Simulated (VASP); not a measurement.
Here is a VASP 6.6.1 calculation.

The input INCAR:

```
SYSTEM = Y4BiO4
PREC     = Accurate       ! precision mode
ENCUT    = 520            ! plane-wave cutoff, eV
EDIFF    = 1E-6           ! SCF threshold, eV
ISMEAR   = -1             ! smearing method
SIGMA    = 0.05           ! smearing width, eV
LREAL    = .False.        ! projectors in reciprocal space
LASPH    = .True.         ! aspherical terms in the spheres
NELM     = 60             ! most SCF steps
ALGO     = Normal         ! electronic algorithm
ISIF     = 2              ! what is computed and relaxed
LWAVE    = .False.        ! write WAVECAR
LCHARG   = .False.        ! write CHGCAR
LDIPOL   = .True.       
IDIPOL   = 3            
DIPOL    = 0.5 0.5 0.500
GGA      = RE             ! functional
IBRION   = 2              ! ionic algorithm
NSW      = 60             ! ionic steps
EDIFFG   = -0.02          ! ionic threshold
```

The input KPOINTS:

```
Automatic mesh
0
Gamma
  5 5 1
  0 0 0
```

The input POSCAR:

```
Y4BiO4
1.0
    3.8712194000      0.0000000000      0.0000000000
    0.0000000000      3.8712194000      0.0000000000
    0.0000000000      0.0000000000     23.9344755692
Y O Bi
4 4 1
Selective dynamics
Direct
    0.5000000000      0.5000000000      0.3133555184  F F F
    0.0000000000      0.0000000000      0.4051965409  F F F
    0.0000000000      0.0000000000      0.5948034591  T T T
    0.5000000000      0.5000000000      0.6866444816  T T T
    0.5000000000      0.0000000000      0.3592760297  F F F
    0.0000000000      0.5000000000      0.3592760297  F F F
    0.0000000000      0.5000000000      0.6407239703  T T T
    0.5000000000      0.0000000000      0.6407239703  T T T
    0.5000000000      0.5000000000      0.5000000000  T T T
```

Potentials or basis: VASP PAW PBE potentials, release 64 (Y_sv, O, Bi_d).

Launch:

```bash
$ cat potpaw_PBE.64/Y_sv/POTCAR potpaw_PBE.64/O/POTCAR potpaw_PBE.64/Bi_d/POTCAR > POTCAR
$ mpirun -np 1 vasp_std > vasp.out
```

(1) Estimate the band gap on the k mesh.

(2) What does it give for the energy gained by relaxing?

Answers

(1) none (metal or under the smearing width).

(2) 6.5 meV/atom.

Caveat: spin-orbit coupling is left out, which moves the levels of the heavy elements; an odd number of electrons without spin polarisation forces a metal; a magnetic or distorted state may lie lower.

Timing: the revPBE relaxation behind this (9 atoms in its input) needed 16 min on one MPI rank of AMD EPYC 7571. The host was shared with other jobs.
